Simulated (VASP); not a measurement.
# Li27O14 (a cell with a defect) in VASP: single point with PBE0

Aim: the single point of Li27O14 (a cell with a defect) with PBE0.

Everything below comes from runs of VASP 6.6.1. Logs are shortened: lines on timing, memory, paths and dates and some standing lists are left out, and cuts for length are marked.

## 1. The cell of the first run

The cell holds a defect, 82 atoms: a = 9.712 Å, b = 9.712 Å, c = 9.712 Å, α = 60.00°, β = 60.00°, γ = 60.00°.

## 2. Single point, PBE0, collinear spin

Contents of POSCAR:

```
Li27O14
1.0
    0.0000000000      6.8671892579      6.8671892579
    6.8671892579      0.0000000000      6.8671892579
    6.8671892579      6.8671892579      0.0000000000
Li O
54 28
Direct
    0.2493532396      0.2499679767      0.2505279963
    0.0804049611      0.0856487436      0.0858477384
    0.2471197740      0.2489772953      0.5853829287
    0.0799530924      0.0861458720      0.4149125802
    0.2494735185      0.2500295247      0.9171375346
    0.0793976621      0.0754085371      0.7560664382
    0.2523765219      0.5804320586      0.2526343239
    0.0851565461      0.4176874409      0.0821725656
    0.2518993526      0.5810671706      0.5816995816
    0.0829103420      0.4166803143      0.4170809238
    0.2528164374      0.5912275280      0.9117651455
    0.0829386356      0.4166338712      0.7503469599
    0.2491049539      0.9163406479      0.2509212002
    0.0879431005      0.7551692339      0.0770973359
    0.2443123134      0.9115024611      0.5905300197
    0.0831971241      0.7502463117      0.4166221879
    0.2442196041      0.9104905726      0.9203297094
    0.0880292181      0.7561833840      0.7473029541
    0.5818185948      0.2493492796      0.2516984972
    0.4161618256      0.0833138849      0.0837809335
    0.5817120944      0.2490016311      0.5846877874
    0.4148291031      0.0819246445      0.4177933618
    0.5832030806      0.2502453609      0.9165077100
    0.4145373808      0.0817709477      0.7527926059
    0.5839986202      0.5837084278      0.2495371092
    0.4183752964      0.4144247248      0.0863128757
    0.5852199976      0.5808824862      0.5810029192
    0.4153349166      0.4154362877      0.4184551440
    0.5847787770      0.5812070713      0.9197683244
    0.4182325968      0.4146887785      0.7479253766
    0.5828967409      0.9165699515      0.2504287581
    0.4186348870      0.7474364786      0.0860828170
    0.5820715093      0.9145313581      0.5852198865
    0.4190290401      0.7472153225      0.4148632439
    0.5828176875      0.9166989539      0.9170944323
    0.4089385343      0.7467012122      0.7550821001
    0.9169036878      0.2512201860      0.2491666103
    0.7470826341      0.0858277706      0.0865366587
    0.9139677772      0.2521176435      0.5812835349
    0.7482550351      0.0829257225      0.4181064870
    0.9140281080      0.2520656884      0.9196532120
    0.7475397006      0.0853711738      0.7477548119
    0.9174892979      0.5847596075      0.2497340221
    0.7505389117      0.4177052840      0.0829680439
    0.9161275564      0.5833476292      0.5838198228
    0.7505030292      0.4173077945      0.4158875267
    0.9178071272      0.5848961434      0.9147403296
    0.7491099103      0.4163483724      0.7509843232
    0.9132618212      0.9195406200      0.2526696963
    0.7502360660      0.7520840606      0.0823594763
    0.9136864490      0.9191490278      0.5814485563
    0.7494559457      0.7501201601      0.4171186992
    0.9232834129      0.9198892676      0.9125951382
    0.7494419684      0.7500089793      0.7504657672
   -0.0183348885      0.0174732613      0.0181174037
   -0.0015395270      0.0011316369      0.3336705275
   -0.0179336082      0.0175751106      0.6493862280
   -0.0004630437      0.3368270701      0.0003298847
   -0.0004158920      0.3367476532      0.3302980933
   -0.0011807786      0.3325619824      0.6679078859
   -0.0055762239      0.6618753365      0.0056121646
    0.0001565974      0.6673383455      0.3330792519
    0.0001600031      0.6673814829      0.6665168135
    0.3320921796     -0.0007997921      0.0011403953
    0.3321282962     -0.0007057015      0.3344728785
    0.3378393322      0.0047638540      0.6619667486
    0.3334110611      0.3340737865     -0.0002506333
    0.3327352259      0.3298195903      0.3372972735
    0.3327151926      0.3298662358      0.6672160477
    0.3502839612      0.6490359699      0.0181201047
    0.3339131790      0.6656010464      0.3338141188
    0.3506796274      0.6492952688      0.6493554383
    0.6668434942      0.0005592826     -0.0001824030
    0.6626153521      0.0000221297      0.3372436835
    0.6626695671     -0.0000478550      0.6671614068
    0.6661646540      0.3334340455      0.0014158816
    0.6661555727      0.3333438521      0.3337726525
    0.6662204712      0.3332879945      0.6660850713
    0.6696254090      0.6666586402      0.0003992378
    0.6696200366      0.6666709584      0.3303218521
    0.6654640167      0.6660097926      0.6678317486
    0.1661112406      0.8333111655      0.8338214687
```

Contents of INCAR.step1:

```
SYSTEM = Li27O14
PREC = Accurate ; ENCUT = 520
EDIFF = 1E-5 ; ISMEAR = -1
SIGMA = 0.01 ; LREAL = Auto
LASPH = .True. ; NELM = 150
ALGO = Normal ; ISIF = 2
LWAVE = .True. ; LCHARG = .False.
ISPIN = 2 ; MAGMOM = 0 0 0 0 0 0 0 0 0 0 0 0 0 0 0 0 0 0 0 0.01 0 0 0 0 0 0 0 0 0 0 0 0 0 0 0 0 0 0 0 0 0 0 0 0 0.01 0 0 0 0 0 0 0 0 0 0 0 0 0 0 0 0.17 0 0 0 0 0.17 0 0 0 0 0 0 0 0 0 0 0 0 0 0 0 0.66
LORBIT = 11 ; NUPDOWN = 2.0
GGA = PE ; NELECT = 332.0
NBANDS = 216 ; LUSENCCL = .False.
```

Contents of INCAR.step2:

```
SYSTEM = Li27O14
PREC = Accurate ; ENCUT = 520
EDIFF = 1E-6 ; ISMEAR = -1
SIGMA = 0.01 ; LREAL = Auto
LASPH = .True. ; NELM = 150
ALGO = Normal ; ISIF = 2
LWAVE = .False. ; LCHARG = .False.
ISPIN = 2 ; MAGMOM = 0 0 0 0 0 0 0 0 0 0 0 0 0 0 0 0 0 0 0 0.01 0 0 0 0 0 0 0 0 0 0 0 0 0 0 0 0 0 0 0 0 0 0 0 0 0.01 0 0 0 0 0 0 0 0 0 0 0 0 0 0 0 0.17 0 0 0 0 0.17 0 0 0 0 0 0 0 0 0 0 0 0 0 0 0 0.66
LORBIT = 11 ; NUPDOWN = 2.0
GGA = PE ; LHFCALC = .True.
AEXX = 0.25 ; PRECFOCK = Fast
ISTART = 1 ; NELECT = 332.0
NBANDS = 216 ; LUSENCCL = .False.
```

Contents of KPOINTS:

```
Automatic mesh
0
Gamma
  1 1 1
  0 0 0
```

Potentials or basis: VASP PAW PBE potentials, release 64 (Li_sv, O).

Run with:

```
$ cat potpaw_PBE.64/Li_sv/POTCAR potpaw_PBE.64/O/POTCAR > POTCAR
$ cp INCAR.step1 INCAR
$ mpirun -np 1 vasp_gam > vasp.out
$ cp INCAR.step2 INCAR
$ mpirun -np 1 vasp_gam > vasp.out
```

OUTCAR:

```text
SYSTEM = Li27O14
   PREC = Accurate
   ENCUT = 520
   EDIFF = 1E-6
   ISMEAR = -1
   LREAL = Auto
   LASPH = .True.
   NELM = 150
   ISIF = 2
   ISPIN = 2
   LORBIT = 11
   NUPDOWN = 2.0
   GGA = PE
   LHFCALC = .True.
   AEXX = 0.25
   PRECFOCK = Fast
   ISTART = 1
   NELECT = 332.0

 ion  position               nearest neighbor table
   1  0.249  0.250  0.251-  59 1.98  68 1.98  65 1.99  67 1.99   8 2.28  22 2.29   4 2.29  10 2.29
                            20 2.29  26 2.29
   2  0.080  0.086  0.086-  55 1.87  56 1.97  58 1.99  64 2.00  37 2.26  41 2.28  49 2.29   5 2.29
                            13 2.29  17 2.34
   3  0.247  0.249  0.585-  66 1.94  68 1.97  60 1.97  69 1.97  10 2.28  12 2.28  22 2.30  28 2.30
                            24 2.30   6 2.34
   4  0.080  0.086  0.415-  57 1.87  56 1.96  59 1.99  65 2.00  37 2.26  39 2.28   1 2.29  51 2.29
                            13 2.29  15 2.34
   5  0.249  0.250  0.917-  69 1.98  58 1.98  67 1.99  64 1.99  24 2.28   8 2.28  12 2.29  20 2.29
                            30 2.29   2 2.29
   6  0.079  0.075  0.756-  82 1.92  60 2.04  66 2.05  57 2.09  55 2.09  53 2.14  17 2.26  15 2.26
                            39 2.34  41 2.34   3 2.34
   7  0.252  0.580  0.253-  70 1.87  71 1.97  68 1.99  62 2.00  28 2.26  26 2.28  10 2.29  32 2.29
                            16 2.29  14 2.34
   8  0.085  0.418  0.082-  61 1.94  59 1.97  67 1.97  58 1.97   1 2.28   5 2.28  43 2.30  37 2.30
                            47 2.30  11 2.34
   9  0.252  0.581  0.582-  72 1.87  71 1.97  69 1.99  63 2.00  28 2.26  30 2.28  34 2.29  12 2.29
[... 143 lines left out ...]
  81  0.665  0.666  0.668-  33 1.97  48 1.98  54 1.99  45 1.99  52 1.99  29 2.00  27 2.00  36 2.03

  82  0.166  0.833  0.834-  18 1.92  17 1.92  11 1.92   6 1.92  53 1.93  36 1.93  14 1.93  15 1.93

  LATTYP: Found a face centered cubic cell.
 ALAT       =    13.7343785158

  Lattice vectors:

 A1 = (   0.0000000000,   6.8671892579,   6.8671892579)
 A2 = (   6.8671892579,   0.0000000000,   6.8671892579)
 A3 = (   6.8671892579,   6.8671892579,   0.0000000000)

Analysis of symmetry for initial positions (statically):
=====================================================================
 Subroutine PRICEL returns:
 Original cell was already a primitive cell.

 Routine SETGRP: Setting up the symmetry group for a
 face centered cubic supercell.

 Subroutine GETGRP returns: Found  1 space group operations
 (whereof  1 operations were pure point group operations)
 out of a pool of 48 trial point group operations.

The static configuration has the point symmetry C_1 .

Analysis of symmetry for dynamics (positions and initial velocities):
=====================================================================
 Subroutine PRICEL returns:
 Original cell was already a primitive cell.

 Routine SETGRP: Setting up the symmetry group for a
 face centered cubic supercell.

 Subroutine GETGRP returns: Found  1 space group operations
 (whereof  1 operations were pure point group operations)
 out of a pool of 48 trial point group operations.

The dynamic configuration has the point symmetry C_1 .

Analysis of structural, dynamic, and magnetic symmetry:
=====================================================================
 Subroutine PRICEL returns:
 Original cell was already a primitive cell.
[... 239 lines left out ...]
  Thomas-Fermi vector in A             =   2.440730
   LORBIT       =     11    0 simple, 1 ext, 2 COOP (PROOUT), +10 PAW based schemes
   GGA     = PE    functional components
   LHFCALC =     T    Hartree Fock is set to
   PRECFOCK=fast      Normal, Fast or Accurate (Low or Medium for compatibility)
   ENCUT4O =  -1.0   cutoff for four orbital integrals eV
   NKREDX  =     1    reduce k-point grid by
   NKREDY  =     1    reduce k-point grid by
   NKREDZ  =     1    reduce k-point grid by
   AEXX    =    0.2500 exact exchange contribution
   HFSCREEN=    0.0000 screening length (either q_TF or 0.3 A-1)
   HFSCREENC=   0.0000 screening length for correlation (either q_TF or 0.3 A-1)
   ENCUTFOCK=  -1.0 apply spherical cutoff to Coloumb kernel
   IVDW    =     0    specifies the selected vdW correction
   LEPSILON=     F    determine dielectric tensor
   LRPA    =     F    only Hartree local field effects (RPA)
 spin polarized calculation
  energy-cutoff  :      520.00
  volume of cell :      647.69
 maximum number of plane-waves:      8739
  NGX = 40; NGY = 40; NGZ = 40

 number of electron     331.9999910 magnetization       2.0000002

 Free energy of the ion-electron system (eV)
  ---------------------------------------------------
  ext. energy  EPLUGINS =         0.00000000
  ---------------------------------------------------
  free energy    TOTEN  =      -471.96900252 eV

  energy without entropy =     -471.96900252  energy(sigma->0) =     -471.96900252

 E-fermi :   1.0410     XC(G=0):  -7.8559

 val. band max:        6.4011574193   @ k =   0.0000   0.0000   0.0000
 cond. band min:       4.1057374006   @ k =   0.0000   0.0000   0.0000
 fundamental gap:     -2.2954200186
 Fermi energy:         6.8139362769

 spin component 1

 k-point     1 :       0.0000    0.0000    0.0000
  band No.  band energies     occupation
      1     -45.6952      1.00000
      2     -45.6635      1.00000
      3     -45.6297      1.00000
      4     -45.6235      1.00000
      5     -45.6232      1.00000
      6     -45.5871      1.00000
[... 170 lines left out ...]
    177       9.6084      0.00000
    178       9.6188      0.00000
 Fermi energy:         1.0409877775

 spin component 2

 k-point     1 :       0.0000    0.0000    0.0000
  band No.  band energies     occupation
      1     -45.6851      1.00000
      2     -45.6567      1.00000
      3     -45.6196      1.00000
      4     -45.6135      1.00000
      5     -45.6131      1.00000
      6     -45.5818      1.00000
[... 170 lines left out ...]
    177       9.8510      0.00000
    178       9.8650      0.00000
 [bands above 178 left out]

------------------------ aborting loop because EDIFF is reached ----------------------------------------

  FORCE on cell =-STRESS in cart. coord.  units (eV):
  Direction    XX          YY          ZZ          XY          YZ          ZX
  --------------------------------------------------------------------------------------
  -------------------------------------------------------------------------------------
  Total       26.2026300     26.1975956     19.7421969     -0.0432632     -0.0601510     -0.0937702
  in kB       64.8169246     64.8044712     48.8358798     -0.1070194     -0.1487943     -0.2319576
  external PRESSURE =      59.4857585 kB  Pullay stress =       0.0000000 kB

 VOLUME and BASIS-vectors are now :
 -----------------------------------------------------------------------------
  energy-cutoff  :      520.00
  volume of cell :      647.69
      direct lattice vectors                 reciprocal lattice vectors
     0.000000000  6.867189258  6.867189258    -0.072809993  0.072809993  0.072809993
     6.867189258  0.000000000  6.867189258     0.072809993 -0.072809993  0.072809993
     6.867189258  6.867189258  0.000000000     0.072809993  0.072809993 -0.072809993

 POSITION                                       TOTAL-FORCE (eV/Angst)
 -----------------------------------------------------------------------------------
      3.43700      3.43278      3.42893        -0.001510      0.002373      0.000314
      1.17770      1.14169      1.14032         0.008396      0.006409      0.013361
      5.72971      5.71695      3.40679         0.004462     -0.000825      0.002837
      3.44086      3.39834      1.14063        -0.014751     -0.011662      0.012198
      8.01516      8.01134      3.43018         0.003373      0.000500     -0.005199
      5.70990      5.73729      1.06308         0.019289     -0.024271      0.023287
[... 74 lines left out ...]
      9.15974      9.15599      9.14348        -0.002964     -0.003490     -0.004327
     11.44852      6.86673      6.86322        -0.001078      0.001037      0.000752
 -----------------------------------------------------------------------------------
    total drift:                                0.033654     -0.010895     -0.023982

  FREE ENERGIE OF THE ION-ELECTRON SYSTEM (eV)
  ---------------------------------------------------
  free  energy   TOTEN  =      -471.9690025171 eV

  energy  without entropy=     -471.9690025171  energy(sigma->0) =     -471.96900252

 total charge

# of ion       s       p       d       tot
------------------------------------------
    1        2.038   0.095   0.000   2.132
    2        2.040   0.103   0.000   2.144
    3        2.039   0.099   0.000   2.138
    4        2.041   0.104   0.000   2.144
    5        2.038   0.095   0.000   2.132
    6        2.032   0.088   0.000   2.120
[... 74 lines left out ...]
   81        1.547   3.530   0.000   5.077
   82        1.591   3.463   0.000   5.053
--------------------------------------------------
tot        153.373 104.271   0.000 257.644

 magnetization (x)

# of ion       s       p       d       tot
------------------------------------------
    1        0.003   0.001   0.000   0.004
    2        0.002   0.001   0.000   0.003
    3        0.003   0.001   0.000   0.004
    4        0.002   0.001   0.000   0.003
    5        0.003   0.001   0.000   0.004
    6        0.001  -0.000   0.000   0.001
[... 74 lines left out ...]
   81        0.008  -0.006   0.000   0.002
   82        0.010   0.564   0.000   0.573
--------------------------------------------------
tot          0.288   0.758   0.000   1.046
```

Wall time 3.5 min (1 × NVIDIA H100 80GB with 1 thread of Intel Xeon Platinum 8481C at 2.70GHz (Sapphire Rapids), shared host); peak memory 1.6 GiB.

What came out:

```
Free energy                                           : -471.9690 eV
Largest force                                         : 0.051 eV/Å
Net moment                                            : 2.00 μB per cell
Site moments                                          : Li +0.00, +0.01 (each value once); O -0.00, +0.00, +0.15, +0.57 (each value once) μB
Valence electrons inside the program's atomic spheres : Li 2.13, 2.14, 2.12 (each value once); O 5.10, 5.09, 5.08, 5.06, 5.05 (each value once)
```

Forces in eV/Å, atoms in the order of the input:
```
Li  -0.002  0.002  0.000
Li   0.008  0.006  0.013
Li   0.004 -0.001  0.003
Li  -0.015 -0.012  0.012
Li   0.003  0.001 -0.005
Li   0.019 -0.024  0.023
Li   0.016  0.012 -0.011
Li  -0.004 -0.002 -0.003
Li  -0.007 -0.005 -0.012
Li   0.008 -0.003 -0.007
Li  -0.022  0.021 -0.023
Li   0.004 -0.002 -0.004
Li   0.001 -0.001  0.000
Li   0.005  0.007 -0.007
Li  -0.008 -0.010  0.010
Li   0.004 -0.001  0.000
Li   0.030  0.025  0.028
Li  -0.033 -0.025 -0.029
Li  -0.002  0.001  0.003
Li   0.004  0.000 -0.005
Li  -0.001  0.000  0.007
Li  -0.006 -0.004 -0.003
Li   0.008  0.004 -0.001
Li  -0.002  0.000 -0.007
Li   0.002  0.004  0.002
Li  -0.012  0.010 -0.015
Li  -0.008  0.016  0.019
Li  -0.007 -0.003  0.002
Li  -0.007  0.011  0.015
Li  -0.012  0.007 -0.013
Li   0.006 -0.005 -0.002
Li   0.005  0.008  0.013
Li  -0.001  0.003  0.000
Li  -0.012 -0.015  0.013
Li   0.004 -0.001 -0.005
Li  -0.016  0.020  0.013
Li   0.005  0.000  0.000
Li   0.009 -0.012 -0.017
Li   0.012 -0.010  0.018
Li  -0.006 -0.002 -0.001
Li   0.013 -0.007  0.014
Li   0.009 -0.011 -0.014
Li   0.003  0.006  0.002
Li   0.001  0.000 -0.005
Li   0.003  0.000 -0.004
Li  -0.001 -0.003 -0.001
Li   0.002  0.003  0.006
Li  -0.004 -0.005  0.001
Li   0.013  0.014 -0.013
Li  -0.001 -0.003 -0.001
Li  -0.006 -0.007 -0.011
Li   0.002  0.004 -0.007
Li   0.013 -0.020 -0.012
Li   0.003  0.000 -0.004
O   -0.026  0.004  0.008
O   -0.004  0.002  0.000
O   -0.001  0.026 -0.001
O   -0.005  0.002  0.000
O    0.000  0.001 -0.004
O   -0.004 -0.002 -0.004
O   -0.006 -0.002  0.007
O   -0.002  0.000  0.001
O   -0.003  0.000  0.005
O    0.000  0.000 -0.001
O    0.000  0.001  0.000
O    0.004  0.005 -0.006
O    0.001  0.002  0.006
O   -0.001  0.000  0.004
O    0.003  0.000  0.002
O   -0.001 -0.024  0.006
O    0.002 -0.004  0.001
O    0.024 -0.002 -0.006
O    0.000  0.002  0.006
O    0.000  0.002  0.006
O   -0.001  0.004  0.003
O   -0.002  0.000  0.000
O   -0.001  0.001  0.001
O    0.000  0.002  0.001
O    0.000 -0.005 -0.002
O    0.000  0.000 -0.006
O   -0.003 -0.003 -0.004
O   -0.001  0.001  0.001
```

Caveat: the k points lie up to 0.79 Å⁻¹ apart; the cell carries a net charge on a neutralising background, which shifts energy and pressure; the cell is charged against a uniform background, so pressure and absolute levels hang on convention; the cutoff is under 1.25 times the usual one of these potentials, so pressure, stress and relaxed cells hold a basis-set (Pulay) error; the PAW data sets were made with another functional, which shifts forces and pressure a little; the total moment is fixed, so each spin has its own Fermi level and the state may be an excited one.
